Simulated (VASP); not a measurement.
# MgSc (Pm-3m) in VASP: a series of runs

The runs below take MgSc through single point, with PBE, r2SCAN.

Everything below comes from runs of VASP 6.6.1. Logs are shortened: lines on timing, memory, paths and dates and some standing lists are left out, and cuts for length are marked.

### 1 The structure

It takes space group Pm-3m (No. 221, cubic). Conventional cell: a = 3.596 Å, b = 3.596 Å, c = 3.596 Å, α = 90.00°, β = 90.00°, γ = 90.00°. Mg (site symmetry m-3m) is surrounded by 8 Sc at 3.11 Å. Sc (site symmetry m-3m) has 8 Mg at 3.11 Å as nearest neighbours.

The cell comes from a database or a generator and needn't be the stable form of this composition.

### 2 Single point, PBE, non-collinear spin, zero start, spin-orbit coupling

Contents of INCAR:

```
SYSTEM = MgSc
PREC = Accurate
ENCUT = 520
EDIFF = 1E-7
ISMEAR = -1
SIGMA = 0.03
LREAL = .False.
LASPH = .True.
NELM = 150
ALGO = Normal
ISIF = 2
LWAVE = .False.
LCHARG = .False.
MAGMOM = 0 0 0 0 0 0
LORBIT = 11
LSORBIT = .True.
GGA_COMPAT = .False.
LORBMOM = .True.
LMAXMIX = 4
GGA = PE
NBANDS = 25
```

Contents of KPOINTS:

```
Automatic mesh
0
Gamma
  11 11 11
  0 0 0
```

Contents of POSCAR:

```
MgSc
1.0
    3.5964512400      0.0000000000      0.0000000000
    0.0000000000      3.5964512400      0.0000000000
    0.0000000000      0.0000000000      3.5964512400
Mg Sc
1 1
Direct
    0.0000000000      0.0000000000      0.0000000000
    0.5000000000      0.5000000000      0.5000000000
```

Potentials or basis: VASP PAW PBE potentials, release 64 (Mg, Sc_sv).

Command:

```bash
cat potpaw_PBE.64/Mg/POTCAR potpaw_PBE.64/Sc_sv/POTCAR > POTCAR
mpirun -np 1 vasp_ncl > vasp.out
```

OUTCAR:

```text
SYSTEM = MgSc
   PREC = Accurate
   ENCUT = 520
   EDIFF = 1E-7
   ISMEAR = -1
   LREAL = .False.
   LASPH = .True.
   NELM = 150
   ISIF = 2
   LORBIT = 11
   LSORBIT = .True.
   GGA = PE

 ion  position               nearest neighbor table
   1  0.000  0.000  0.000-   2 3.11   2 3.11   2 3.11   2 3.11   2 3.11   2 3.11   2 3.11   2 3.11

   2  0.500  0.500  0.500-   1 3.11   1 3.11   1 3.11   1 3.11   1 3.11   1 3.11   1 3.11   1 3.11

  LATTYP: Found a simple cubic cell.
 ALAT       =     3.5964512400

  Lattice vectors:

 A1 = (   3.5964512400,   0.0000000000,   0.0000000000)
 A2 = (   0.0000000000,   3.5964512400,   0.0000000000)
 A3 = (   0.0000000000,   0.0000000000,   3.5964512400)

Analysis of symmetry for initial positions (statically):
=====================================================================
 Subroutine PRICEL returns:
 Original cell was already a primitive cell.

 Routine SETGRP: Setting up the symmetry group for a
 simple cubic supercell.

 Subroutine GETGRP returns: Found 48 space group operations
 (whereof 48 operations were pure point group operations)
 out of a pool of 48 trial point group operations.

The static configuration has the point symmetry O_h .

Analysis of symmetry for dynamics (positions and initial velocities):
=====================================================================
 Subroutine PRICEL returns:
 Original cell was already a primitive cell.

 Routine SETGRP: Setting up the symmetry group for a
 simple cubic supercell.

 Subroutine GETGRP returns: Found 48 space group operations
 (whereof 48 operations were pure point group operations)
 out of a pool of 48 trial point group operations.

The dynamic configuration has the point symmetry O_h .

Analysis of structural, dynamic, and magnetic symmetry:
=====================================================================
 Subroutine PRICEL returns:
 Original cell was already a primitive cell.

 Routine SETGRP: Setting up the symmetry group for a
 simple cubic supercell.

 Subroutine GETGRP returns: Found 48 space group operations
 (whereof 48 operations were pure point group operations)
 out of a pool of 48 trial point group operations.

The overall configuration has the point symmetry O_h .

 Subroutine INISYM returns: Found 48 space group operations
 (whereof 48 operations are pure point group operations),
 and found     1 'primitive' translations

----------------------------------------------------------------------------------------

                                     Primitive cell

  volume of cell :      46.5182

  direct lattice vectors                    reciprocal lattice vectors
     3.596451240  0.000000000  0.000000000     0.278051872  0.000000000  0.000000000
     0.000000000  3.596451240  0.000000000     0.000000000  0.278051872  0.000000000
     0.000000000  0.000000000  3.596451240     0.000000000  0.000000000  0.278051872

  length of vectors
     3.596451240  3.596451240  3.596451240     0.278051872  0.278051872  0.278051872

  position of ions in fractional coordinates (direct lattice)
     0.000000000  0.000000000  0.000000000
     0.500000000  0.500000000  0.500000000

  ion indices of the primitive-cell ions
   primitive index   ion index
                 1           1
                 2           2

----------------------------------------------------------------------------------------

 KPOINTS: Automatic mesh

Automatic generation of k-mesh.
 Grid dimensions read from file:
 generate k-points for:   11   11   11

 Generating k-lattice:

  Cartesian coordinates                     Fractional coordinates (reciprocal lattice)
     0.025277443  0.000000000  0.000000000     0.090909091  0.000000000  0.000000000
     0.000000000  0.025277443  0.000000000     0.000000000  0.090909091  0.000000000
     0.000000000  0.000000000  0.025277443     0.000000000  0.000000000  0.090909091

  Length of vectors
[... 90 lines left out ...]
   NGX = 13   NGY = 13   NGZ = 13

 number of electron      13.0000000 magnetization       0.0000000      0.0000000      0.0000000

 number of electron      12.9999996 magnetization      -0.0000000      0.0000000     -0.0000000

 number of electron      12.9999996 magnetization       0.0000000      0.0000000     -0.0000000

 Free energy of the ion-electron system (eV)
  ---------------------------------------------------
  ext. energy  EPLUGINS =         0.00000000
  ---------------------------------------------------
  free energy    TOTEN  =        -7.84265678 eV

  energy without entropy =       -7.83430397  energy(sigma->0) =       -7.83848038

 E-fermi :   3.1314     XC(G=0):  -9.3036

 val. band max:        3.1012731584   @ k =   0.3636   0.2727   0.1818
 cond. band min:       3.1382579577   @ k =   0.3636   0.2727   0.0909
 fundamental gap:      0.0369847992
 Fermi energy:         3.1314304994

 k-point     1 :       0.0000    0.0000    0.0000
  band No.  band energies     occupation
      1     -46.6893      1.00000
      2     -46.6893      1.00000
      3     -25.6076      1.00000
      4     -25.6076      1.00000
      5     -25.1030      1.00000
      6     -25.1030      1.00000
[... 661 lines left out ...]
     24       9.1419      0.00000
     25       9.2328      0.00000

 [... further k-points ...]
[... 5 lines left out ...]
  --------------------------------------------------------------------------------------
  -------------------------------------------------------------------------------------
  Total        0.0156407      0.0156407      0.0156407     -0.0000000      0.0000000     -0.0000000
  in kB        0.5386951      0.5386951      0.5386951     -0.0000000      0.0000000     -0.0000000
  external PRESSURE =       0.5386951 kB  Pullay stress =       0.0000000 kB

 VOLUME and BASIS-vectors are now :
 -----------------------------------------------------------------------------
  energy-cutoff  :      520.00
  volume of cell :       46.52
      direct lattice vectors                 reciprocal lattice vectors
     3.596451240  0.000000000  0.000000000     0.278051872  0.000000000  0.000000000
     0.000000000  3.596451240  0.000000000     0.000000000  0.278051872  0.000000000
     0.000000000  0.000000000  3.596451240     0.000000000  0.000000000  0.278051872

 POSITION                                       TOTAL-FORCE (eV/Angst)
 -----------------------------------------------------------------------------------
      0.00000      0.00000      0.00000         0.000000      0.000000      0.000000
      1.79823      1.79823      1.79823         0.000000      0.000000      0.000000
 -----------------------------------------------------------------------------------
    total drift:                                0.000000      0.000000      0.000000

  FREE ENERGIE OF THE ION-ELECTRON SYSTEM (eV)
  ---------------------------------------------------
  free  energy   TOTEN  =        -7.8426567825 eV

  energy  without entropy=       -7.8343039690  energy(sigma->0) =       -7.83848038

 orbital moment (x)

 # of ion     p       d       tot
 ----------------------------------------
  1         0.000   0.000   0.000
  2         0.000   0.000   0.000
 ----------------------------------------
            0.000   0.000   0.000

 orbital moment (y)

 # of ion     p       d       tot
 ----------------------------------------
  1        -0.000  -0.000  -0.000
  2         0.000   0.000   0.000
 ----------------------------------------
           -0.000   0.000   0.000

 orbital moment (z)

 # of ion     p       d       tot
 ----------------------------------------
  1        -0.000   0.000  -0.000
  2         0.000   0.000   0.000
 ----------------------------------------
           -0.000   0.000   0.000

 Spin-Orbit-Coupling matrix elements

 Ion:    1  E_soc:     -0.0000319
 l=   1
     0.0000000    -0.0000053    -0.0000053
    -0.0000053     0.0000000    -0.0000053
    -0.0000053    -0.0000053     0.0000000
 l=   2
     0.0000000     0.0000000     0.0000000     0.0000000     0.0000000
     0.0000000     0.0000000     0.0000000     0.0000000     0.0000000
     0.0000000     0.0000000     0.0000000     0.0000000     0.0000000
     0.0000000     0.0000000     0.0000000     0.0000000     0.0000000
     0.0000000     0.0000000     0.0000000     0.0000000     0.0000000
 l=   3
     0.0000000     0.0000000     0.0000000     0.0000000     0.0000000     0.0000000     0.0000000
     0.0000000     0.0000000     0.0000000     0.0000000     0.0000000     0.0000000     0.0000000
     0.0000000     0.0000000     0.0000000     0.0000000     0.0000000     0.0000000     0.0000000
     0.0000000     0.0000000     0.0000000     0.0000000     0.0000000     0.0000000     0.0000000
     0.0000000     0.0000000     0.0000000     0.0000000     0.0000000     0.0000000     0.0000000
     0.0000000     0.0000000     0.0000000     0.0000000     0.0000000     0.0000000     0.0000000
     0.0000000     0.0000000     0.0000000     0.0000000     0.0000000     0.0000000     0.0000000

 Ion:    2  E_soc:     -0.0072415
 l=   1
     0.0000000    -0.0011797    -0.0011797
    -0.0011797     0.0000000    -0.0011797
    -0.0011797    -0.0011797     0.0000000
 l=   2
     0.0000000    -0.0000041     0.0000000    -0.0000041    -0.0000231
    -0.0000041     0.0000000    -0.0000173    -0.0000041    -0.0000058
     0.0000000    -0.0000173     0.0000000    -0.0000173     0.0000000
    -0.0000041    -0.0000041    -0.0000173     0.0000000    -0.0000058
    -0.0000231    -0.0000058     0.0000000    -0.0000058     0.0000000
 l=   3
     0.0000000     0.0000000     0.0000000     0.0000000     0.0000000     0.0000000     0.0000000
     0.0000000     0.0000000     0.0000000     0.0000000     0.0000000     0.0000000     0.0000000
     0.0000000     0.0000000     0.0000000     0.0000000     0.0000000     0.0000000     0.0000000
     0.0000000     0.0000000     0.0000000     0.0000000     0.0000000     0.0000000     0.0000000
     0.0000000     0.0000000     0.0000000     0.0000000     0.0000000     0.0000000     0.0000000
     0.0000000     0.0000000     0.0000000     0.0000000     0.0000000     0.0000000     0.0000000
     0.0000000     0.0000000     0.0000000     0.0000000     0.0000000     0.0000000     0.0000000

 total charge

# of ion       s       p       d       tot
------------------------------------------
    1        0.224   0.154   0.012   0.390
    2        2.225   6.101   0.973   9.299
--------------------------------------------------
tot          2.449   6.255   0.984   9.689

 magnetization (x)

# of ion       s       p       d       tot
------------------------------------------
    1        0.000  -0.000   0.000   0.000
    2       -0.000   0.000   0.000  -0.000
--------------------------------------------------
tot          0.000  -0.000   0.000   0.000

 magnetization (y)

# of ion       s       p       d       tot
------------------------------------------
    1       -0.000  -0.000  -0.000  -0.000
    2        0.000  -0.000  -0.000  -0.000
--------------------------------------------------
tot         -0.000  -0.000  -0.000  -0.000

 magnetization (z)

# of ion       s       p       d       tot
------------------------------------------
    1        0.000   0.000  -0.000   0.000
    2        0.000  -0.000   0.000   0.000
--------------------------------------------------
tot          0.000  -0.000  -0.000   0.000
```

It took 1.9 min on 1 thread of AMD EPYC 7R43 (Zen 3), shared host; peak memory 0.27 GiB.

Results:

| Property | Result |
| --- | --- |
| Free energy | -7.8427 eV |
| Pressure | 0.1 GPa |
| Net moment | 0.00 μB per cell |
| Valence electrons inside the program's atomic spheres | Mg 0.39; Sc 9.30 |

Moments on the atoms (μB; x, y, z):
```
Mg  0.00 0.00 0.00
Sc  0.00 0.00 0.00
```

(Part 1 of 2 ends here.)
